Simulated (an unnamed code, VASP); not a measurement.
## K2CuBr2F2, level by level in two programs

```
Br Cu K F
1.0
     5.02931    0.00000    0.00000
     0.00000    5.02931    0.00000
     0.00000    0.00000    6.63486
Br Cu K F
2 1 2 2
Cartesian
  2.5147 0.0000 0.0000
  0.0000 2.5147 0.0000
  0.0000 0.0000 0.0000
  2.5147 0.0000 3.3174
  0.0000 2.5147 3.3174
  2.5147 2.5147 3.3174
  0.0000 0.0000 3.3174
```

The cell comes from a database or a generator and needn't be the stable form of this composition.

Single points on this cell with VASP 6.6.1 and the unnamed code. Each row is one pair of runs. Alike in all rows: spin: off; k mesh: 5 × 5 × 4; the unnamed code's potentials, cutoff: unnamed-code PAW, 420 eV.

```tsv
level	smearing	VASP's potentials, cutoff	gap on the k mesh at the Fermi level (eV), VASP	gap on the k mesh at the Fermi level (eV), the unnamed code	pressure (GPa), VASP	pressure (GPa), the unnamed code	largest component of the traceless stress (GPa), VASP	largest component of the traceless stress (GPa), the unnamed code
PBE	fermi-dirac, width 0.05 eV	VASP PAW PBE potentials, release 64 (Br, Cu, K_sv, F), 520 eV	?	none	?	0.9	?	0.59
PBEsol	gaussian, width 0.02 eV	VASP PAW PBE potentials, release 64 (Br, Cu, K_sv, F), 520 eV	none	none	-1.1	-1.2	1.45	1.60
PBEsol+D4	gaussian, width 0.05 eV	VASP PAW PBE potentials, release 64 (Br, Cu, K_pv, F), 500 eV	none	none	-1.0	-1.7	0.97	1.63
PBE	gaussian, width 0.1 eV	VASP PAW PBE potentials, release 54 (Br, Cu, K_sv, F), 520 eV	none	none	1.0	0.9	0.47	0.61
```

Question: Fill in what VASP gave in row 1.

Answer: gap on the k mesh at the Fermi level (eV): none; pressure (GPa): 1.0; largest component of the traceless stress (GPa): 0.46.

A gap of «none» marks a metal or a gap that the smearing closes.

Caveats: an odd number of electrons without spin polarisation forces a metal (some rows); a magnetic or distorted state may lie lower (some rows); the run has no spin polarisation (some rows); semilocal functionals often make such compounds metallic where correlation or magnetic order opens a gap, which also shifts bond lengths (some rows); pairwise dispersion overbinds metals, which lowers pressure and volume (some rows); the PAW data sets were made with another functional, which shifts forces and pressure a little (VASP); the PAW data sets come from PBE, with cores solved anew for the run's functional, which leaves a small shift of forces and pressure (unnamed code).

The runs don't all hold the same shells in valence.

Wall times: PBE single point in the unnamed code (2 runs), 1.8 to 2.5 s each on 4 threads; PBEsol+D4 single point in the unnamed code, 2.9 s on 4 threads; PBEsol single point in the unnamed code, 3.9 s on 4 threads. They ran on various AMD EPYC, Arm Neoverse and Intel Xeon processors. The hosts were shared, and the unnamed code was a development build.
